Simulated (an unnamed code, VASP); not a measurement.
# NiSe (Sederholmite) in two plane-wave programs

One calculation is typed for both programs; each brings its own data sets and cutoff. How far apart do they land? The cell comes out of the VASP series on this material, whose earlier steps may have relaxed, scaled or displaced it; both programs get it as it stands.

Method: plane waves, with VASP 6.6.1 beside it; relaxation of cell and atoms at LDA, in the unnamed code.

## Step 1: Starting point

Symmetry: P6_3/mmc, No. 194, hexagonal system. The conventional cell has a = 3.621 Å, b = 3.621 Å, c = 5.048 Å, α = 90.00°, β = 90.00°, γ = 120.00°. Se has 6 Ni at 2.44 Å nearest. Ni has 6 Se at 2.44 Å and 2 Ni at 2.52 Å nearest. Farther neighbours and most contacts between anions are not listed.

Structure file:

```cif
data_structure
_symmetry_space_group_name_H-M 'P6_3/mmc'
_symmetry_Int_Tables_number 194
_cell_length_a 3.6213
_cell_length_b 3.6213
_cell_length_c 5.0482
_cell_angle_alpha 90.000
_cell_angle_beta 90.000
_cell_angle_gamma 120.000
_cell_volume 57.33
loop_
_atom_site_label
_atom_site_type_symbol
_atom_site_symmetry_multiplicity
_atom_site_Wyckoff_symbol
_atom_site_fract_x
_atom_site_fract_y
_atom_site_fract_z
_atom_site_occupancy
Se1 Se 2 c 0.66667 0.33333 0.75000 1
Ni1 Ni 2 a 0.00000 0.00000 0.50000 1
```

## Step 2: unnamed code: relaxation of cell and atoms, LDA

The unnamed code runs on its default PAW (the set named soft_2) files.

The relaxed volume is the usual yardstick between codes: its relative difference is about their pressure difference at one cell divided by the bulk modulus.

Contents of input.yaml:

```yaml
crystal:
  lattice:
    - [3.6212932797, 0.0, 0.0]
    - [-1.8106466399, 3.1361319748, 0.0]
    - [0.0, 0.0, 5.0482239304]
  atoms:
    - { symbol: Se, position: [0.6666666667, 0.3333333333, 0.75] }
    - { symbol: Se, position: [0.3333333333, 0.6666666667, 0.25] }
    - { symbol: Ni, position: [0.0, 0.0, 0.5], spin: 1.0 }
    - { symbol: Ni, position: [0.0, 0.0, 0.0], spin: -1.0 }
hamiltonian:
  xc: lda
  pseudopotentials: { kind: paw }
magnetization:
  spin_polarized: true
kpoints:
  mp_grid: { grid: [12, 12, 6] }
scf:
  occupations: { method: gaussian, width: 0.05 }
relax:
  f_tol: 0.01
  max_steps: 60
  cell: { stress_tol: 0.05 }
output:
  forces: true
  stress: true
```

Command:

```console
dft run input.yaml --threads 4 --pin off --max-ram 9216MiB --backend cpu --events-out ev --progress --plain --runs-dir out
```

Numbers of over 12 decimals in the logs are rounded to 6 here.

The program printed:

```text
Engine: dft, aarch64-unknown-linux-gnu
Pseudopotentials: kind: paw
Pseudopotential: Se, paw, valence charge 16, recommended cutoff 420 eV (normal), Se.paw
Pseudopotential: Ni, paw, valence charge 18, recommended cutoff 420 eV (normal), Ni.paw
Functional definition: SPW92
  exchange = slater_x
  correlation = pw_c
Crystal: 4 atoms, lattice volume = 57.332 Å³
Basis set: ecut = 420 eV, 1121 PW (Γ)
Bands: 42, of which v1, the nominal top of the filled ones, is band 34 counted from 1 (33 counted from 0)
Symmetry: 12 space group operations
Space group: P-3m1 (ITA 164), of the structure as read, at distance tolerance 3.9e-5 Å
Magnetic group: BNS 194.269 (UNI 1499), of the structure as read, at distance tolerance 3.9e-5 Å
k-points: 100 of 864
Non-local potential: Se, projectors of the file, l = 0: 2, l = 1: 2, l = 2: 3, l = 3: 1
Non-local potential: Ni, projectors of the file, l = 0: 3, l = 1: 2, l = 2: 3, l = 3: 1
PAW form: soft (Blöchl's): semilocal exchange-correlation on the pseudo side does not see the compensation charge
PAW frozen core: Se, regenerated for the run's functional, and the local potential with it (the file was generated under x = pbe(κ = 0.804, μ = 0.219515), c = pbe(β = 0.066725))
PAW frozen core: Ni, regenerated for the run's functional, and the local potential with it (the file was generated under x = pbe(κ = 0.804, μ = 0.219515), c = pbe(β = 0.066725))
PAW one-centre angular grid: Se, 590 points (default); XC on 64 Gauss nodes
PAW one-centre angular grid: Ni, 590 points (default); XC on 64 Gauss nodes
Initial density: superposition of atomic densities (chi_scale 0.1, normalization cell)
Starting moments: Σ|m| = 2 μB on 2 of 4 sites
Starting magnetic order: altermagnet, g-wave, bulk spin-momentum locking; spin-degenerate planes through Γ normal to [0 0 1], [1 -1 0], [1 2 0], [2 1 0] of the run's lattice
Initial wavefunctions: pseudopotential atomic-orbital guess
Functional: x = slater, c = lda
iter 1 solved again at ethr=7.75e-4 eV; its pass at ethr=3.10e-3 eV (dr2=5.27e-1 eV) is discarded
SCF iter   1: F=—  HF=-22310.128165 eV  |F-HF|=—  |Δ(HF+E_count)|=         —  Δρ=2.66e-2 (↑2.66e-2 ↓2.66e-2)  dr2=5.32e-1  dr2_m=1.52e-1  M=-0.000 μB ∫|m|=1.682 μB  β_m=0.30  ethr=7.75e-4  ⟨swp⟩=1.2  Hψ=38974  notcnv=0
Mixer restart at iter 1: flushing history
preconditioner: auto → Kerker (q_TF=auto, 2.807 Å⁻¹)  [metal: Δε(μ)=0.003 eV  Ē_g=9.511 eV  σ=0.050 eV  W_gap=0.04  n_scr=22 (ndim 8)  ℏωp=27.7 eV  f_vac=0.000  D(μ)=3.28/eV (n_scr^D=34)]
spin=Collinear: Kerker preconditioning applied to the charge; magnetization (m = ρ↑ − ρ↓) channel mixes plain (no charge-response kernel on spin).
SCF iter   2: F=—  HF=-22311.486447 eV  |F-HF|=—  |Δ(HF+E_count)|=    1.36e0  Δρ=2.77e-2 (↑2.77e-2 ↓2.77e-2)  dr2=9.35e-1  dr2_m=1.77e-1  M=0.000 μB ∫|m|=1.488 μB  β_m=0.65  ethr=7.75e-4  ⟨swp⟩=2.0  Hψ=9964  notcnv=0
SCF iter   3: F=—  HF=-22313.588936 eV  |F-HF|=—  |Δ(HF+E_count)|=    2.10e0  Δρ=2.79e-2 (↑2.79e-2 ↓2.79e-2)  dr2=9.52e-1  dr2_m=2.54e-1  M=-0.000 μB ∫|m|=1.199 μB  β_m=0.37  ethr=7.75e-4  ⟨swp⟩=3.0  Hψ=13692  notcnv=0
SCF iter   4: F=—  HF=-22313.971998 eV  |F-HF|=—  |Δ(HF+E_count)|=   3.83e-1  Δρ=2.16e-2 (↑2.15e-2 ↓2.16e-2)  dr2=5.30e-1  dr2_m=1.41e-1  M=-0.000 μB ∫|m|=0.975 μB  β_m=0.23  ethr=7.75e-4  ⟨swp⟩=2.0  Hψ=11022  notcnv=0  defer=568
SCF iter   5: F=—  HF=-22314.278500 eV  |F-HF|=—  |Δ(HF+E_count)|=   3.07e-1  Δρ=1.43e-2 (↑1.43e-2 ↓1.42e-2)  dr2=1.02e-1  dr2_m=5.47e-2  M=-0.000 μB ∫|m|=0.798 μB  β_m=0.82  ethr=7.75e-4  ⟨swp⟩=2.9  Hψ=11784  notcnv=0  defer=568
SCF iter   6: F=—  HF=-22314.523442 eV  |F-HF|=—  |Δ(HF+E_count)|=         —  Δρ=1.60e-2 (↑1.59e-2 ↓1.60e-2)  dr2=3.02e-1  dr2_m=3.84e-2  M=-0.000 μB ∫|m|=0.101 μB  β_m=0.82  ethr=1.50e-4  ⟨swp⟩=3.0  Hψ=15050  notcnv=0  defer=574
Mixer restart at iter 6: flushing history
SCF iter   7: F=—  HF=-22314.629426 eV  |F-HF|=—  |Δ(HF+E_count)|=   1.06e-1  Δρ=2.04e-2 (↑2.04e-2 ↓2.03e-2)  dr2=4.80e-1  dr2_m=8.59e-3  M=0.000 μB ∫|m|=0.044 μB  β_m=0.54  ethr=1.50e-4  ⟨swp⟩=3.0  Hψ=17347  notcnv=0  defer=574
SCF iter   8: F=—  HF=-22314.487076 eV  |F-HF|=—  |Δ(HF+E_count)|=   1.42e-1  Δρ=3.79e-3 (↑3.68e-3 ↓3.79e-3)  dr2=2.31e-3  dr2_m=6.89e-3  M=-0.000 μB ∫|m|=0.043 μB  β_m=0.73  ethr=1.50e-4  ⟨swp⟩=3.0  Hψ=18561  notcnv=0  defer=586
SCF iter   9: F=—  HF=-22314.487204 eV  |F-HF|=—  |Δ(HF+E_count)|=   1.29e-4  Δρ=2.49e-3 (↑2.49e-3 ↓2.29e-3)  dr2=7.19e-3  dr2_m=2.38e-4  M=0.000 μB ∫|m|=0.012 μB  β_m=0.86  ethr=3.40e-6  ⟨swp⟩=2.0  Hψ=12463  notcnv=0  defer=586
SCF iter  10: F=—  HF=-22314.487032 eV  |F-HF|=—  |Δ(HF+E_count)|=   1.72e-4  Δρ=1.89e-3 (↑1.31e-3 ↓1.89e-3)  dr2=3.76e-3  dr2_m=4.82e-5  M=-0.000 μB ∫|m|=0.005 μB  β_m=0.60  ethr=3.40e-6  ⟨swp⟩=2.0  Hψ=15889  notcnv=0  defer=586
SCF iter  11: F=—  HF=-22314.486436 eV  |F-HF|=—  |Δ(HF+E_count)|=   5.96e-4  Δρ=3.11e-4 (↑3.11e-4 ↓2.45e-4)  dr2=2.26e-5  dr2_m=2.75e-5  M=0.000 μB ∫|m|=0.003 μB  β_m=0.75  ethr=3.40e-6  ⟨swp⟩=2.0  Hψ=14006  notcnv=0  defer=586
SCF iter  12: F=—  HF=-22314.486502 eV  |F-HF|=—  |Δ(HF+E_count)|=   6.51e-5  Δρ=7.38e-5 (↑7.38e-5 ↓4.44e-5)  dr2=6.06e-6  dr2_m=1.74e-7  M=0.000 μB ∫|m|=0.000 μB  β_m=0.74  ethr=3.33e-8  ⟨swp⟩=2.0  Hψ=15055  notcnv=0  defer=586
SCF iter  13: F=—  HF=-22314.486503 eV  |F-HF|=—  |Δ(HF+E_count)|=   1.19e-6  Δρ=2.47e-5 (↑2.47e-5 ↓1.29e-5)  dr2=9.06e-7  dr2_m=2.67e-8  M=0.000 μB ∫|m|=0.000 μB  β_m=0.73  ethr=8.91e-9  ⟨swp⟩=2.0  Hψ=10350  notcnv=0  defer=586
SCF iter  14: F=—  HF=-22314.486503 eV  |F-HF|=—  |Δ(HF+E_count)|=   1.26e-7  Δρ=7.88e-6 (↑6.27e-6 ↓7.88e-6)  dr2=8.47e-8  dr2_m=8.42e-10  M=0.000 μB ∫|m|=0.000 μB  β_m=0.83  ethr=1.33e-9  ⟨swp⟩=2.1  Hψ=12897  notcnv=0  defer=586
SCF iter  15: F=—  HF=-22314.486503 eV  |F-HF|=—  |Δ(HF+E_count)|=   3.51e-8  Δρ=1.11e-5 (↑1.11e-5 ↓1.10e-5)  dr2=2.14e-7  dr2_m=2.23e-12  M=0.000 μB ∫|m|=0.000 μB  β_m=0.83  ethr=1.25e-10  ⟨swp⟩=2.1  Hψ=11168  notcnv=0  defer=586
SCF iter  16: F=—  HF=-22314.486503 eV  |F-HF|=—  |Δ(HF+E_count)|=   6.63e-9  Δρ=3.20e-6 (↑3.03e-6 ↓3.20e-6)  dr2=1.71e-8  dr2_m=2.43e-11  M=0.000 μB ∫|m|=0.000 μB  β_m=0.74  ethr=1.25e-10  ⟨swp⟩=2.0  Hψ=10628  notcnv=0  defer=586
SCF iter  17: F=-22314.486503 eV  HF=-22314.486503 eV  |F-HF|=6.02e-8  |Δ(HF+E_count)|=  1.46e-10  Δρ=6.00e-6 (↑5.94e-6 ↓6.00e-6)  dr2=6.65e-8  dr2_m=6.06e-13  M=-0.000 μB ∫|m|=0.000 μB  ethr=2.51e-11  ⟨swp⟩=2.0  Hψ=26511  notcnv=0
WARN: the starting moments were not kept: the SCF closed with an absolute magnetisation of 1.6e-6 μB, where they sum to 2 μB in size (2 sites). That is at most 0.1 of that sum. Measured as dr2_m measures the in/out step, that magnetisation stands 3.2e-12 eV from none, at or under the dr2_threshold of 1.0e-7 eV: it is no larger than a step whose dr2_m would equal this threshold. The system may hold no moment; this SCF [...]
SCF 1 converged in 17 iterations: F = -22314.486503 eV  dr2 = 6.65e-8
  greatest PAW one-centre occupation: 1.002 electrons in one spin orbital (limit 2), on the Ni atom at site 3 (counted from 0), in its partial waves of l = 1
relax step   1: F+E_penalty+E_count = -22314.48650264 eV  Δ(F+E_penalty+E_count) = +0.000e0 eV  max|allowed force component| = 4.604e-5 eV/Å  Δτ_max = 0.0000 Å  P = -0.363 GPa  Ω = 57.332 Å³  (17 SCF iters, dr2 threshold 1.00e-7 eV, accepted)
[...]
relax step   2: F+E_penalty+E_count = -22314.48669059 eV  Δ(F+E_penalty+E_count) = -1.879e-4 eV  max|allowed force component| = 6.344e-5 eV/Å  Δτ_max = 0.0000 Å  P = -0.101 GPa  Ω = 57.231 Å³  energy of the carried Pulay correction = +3.790e-5 eV  (8 SCF iters, dr2 threshold 4.00e-7 eV, accepted)
[...]
relax step   3: F+E_penalty+E_count = -22314.48672153 eV  Δ(F+E_penalty+E_count) = -3.094e-5 eV  max|allowed force component| = 3.415e-5 eV/Å  Δτ_max = 0.0000 Å  P = +0.001 GPa  Ω = 57.191 Å³  energy of the carried Pulay correction = +5.313e-5 eV  (8 SCF iters, dr2 threshold 4.77e-8 eV, accepted)
[...]
relax step   4: F+E_penalty+E_count = -22314.48667207 eV  Δ(F+E_penalty+E_count) = +4.946e-5 eV  max|allowed force component| = 4.428e-5 eV/Å  Δτ_max = 0.0000 Å  P = +0.001 GPa  Ω = 57.191 Å³  stress off target by 8.18e-3 GPa  SCF on the basis re-selected at this cell (its energy is not comparable with the rows above)  (9 SCF iters)
basis re-selected at this cell: Δ(F+E_penalty+E_count) = +4.946e-5 eV, ΔP = -0.000 GPa vs the last step (what re-selecting the basis moved, of the pressure what is left beyond the Pulay correction that the steps carried, after the strain that the cell walked since its last selection, with what the two solves' SCF thresholds leave and, on support functions, any second-order correction that the steps lacked; it is no m [...]
SCF converged after 9 iterations
Magnetization: 0.0000 μB (34.0000 up, 34.0000 down)
Absolute magnetization: 0.0000 μB (∫|ρ↑−ρ↓|, with the PAW one-centre terms)
Spin contamination: 0.0000 ħ² per cell (⟨S²⟩ above its minimum at these occupations)
Per-site moments (μB) at R_I (Å): [(3.790682236754583e-10, 1.006599), (3.790683084108141e-10, 1.006599), (3.8479897299195545e-9, 1.006599), (-5.259462769808799e-10, 1.006601)]
Free energy (F): -22314.486672 eV
Harris-Foulkes:  -22314.486672 eV  (|F-HF|=7.28e-12)
Internal energy: -22314.481278 eV  (E = F + TS)
E sigma→0 (E₀):  -22314.483975 eV
Entropy (-TS):   -0.005394 eV (-1.349 meV/atom)
Fermi energy:    15.384253 eV
--- Per-component energies (eV) ---
  E_band       = -1244.379469
  E_kinetic    = 812.784388
  E_local      = -11767.842033  (includes V_loc(G=0)·N_el)
  E_nonlocal   = 115.218491
  E_hartree    = 5330.747705
  E_xc         = -378.471619
  E_vxc        = -418.801253  (∫ρ·V_xc dr)
  E_paw        = -6792.898903  (= ΣΔE_a)
  E_vpaw       = -647.234463  (= ΣTr[D̂ρ^β])
  E_aug_tail   = -0.000287  (compensation charges beyond the density's cutoff)
  E_ewald      = -9639.321986
  E_core_change = 5.302965  (= ΣΔE_core)
  E_smearing   = -0.005394  (= −TS)
  E_closure    = -0.000000  (closes the sum)
  Σ components = -22314.486672   (vs F -22314.486672, Δ=0.00e0)
--- Forces (eV/Å), atoms counted from 1 ---
  atom   1  Se    -0.00000000    -0.00000000     0.00004428
  atom   2  Se     0.00000000     0.00000000    -0.00004428
  atom   3  Ni     0.00000000    -0.00000000     0.00000000
  atom   4  Ni    -0.00000000     0.00000000     0.00000000
  max |Σ_I F_I| component: 4.63e-18 eV/Å
--- Stress (GPa, compression-positive) ---
        0.005557       0.000000      -0.000000
        0.000000       0.005557      -0.000000
       -0.000000      -0.000000      -0.008184
  P = ⅓ Tr σ = 0.0010 GPa (0.010 kbar)
--- Relaxed structure (3 steps of the walk, 3 accepted, 1 SCFs on fresh bases) ---
  F+E_penalty+E_count = -22314.48667207 eV   max|allowed force component| = 4.428e-5 eV/Å   (the final SCF, on the basis selected at the relaxed cell)
  cell:  # Å, volume = 57.1914 Å³
    - [3.619078, 2.8849758134190168e-11, 0]
    - [-1.809539, 3.134214, 0]
    - [0, 0, 5.042013]
  atoms:
    - { symbol: Se, position: [0.666667, 0.333333, 0.749999] }
    - { symbol: Se, position: [0.333333, 0.666667, 0.250001] }
    - { symbol: Ni, position: [0, 0, 0.5] }
    - { symbol: Ni, position: [0, 0, 0] }
```

It took 33 s on 4 threads of Arm Neoverse V1, shared host; peak memory 0.64 GiB.

[end of part 1 of 2]

[Lines on the potential files, build, host, timing and source positions are cut from VASP's logs without a mark.]

[Logs are printed without paths, hosts, clocks, repeated set-up lines and the standing remarks that a program may print on its own settings, such as how far it seeks lower states.]

[Hosts, paths, dates, database ids (printed as entryN), source tags and the programs' standing remarks are cut or masked in the printed files.]
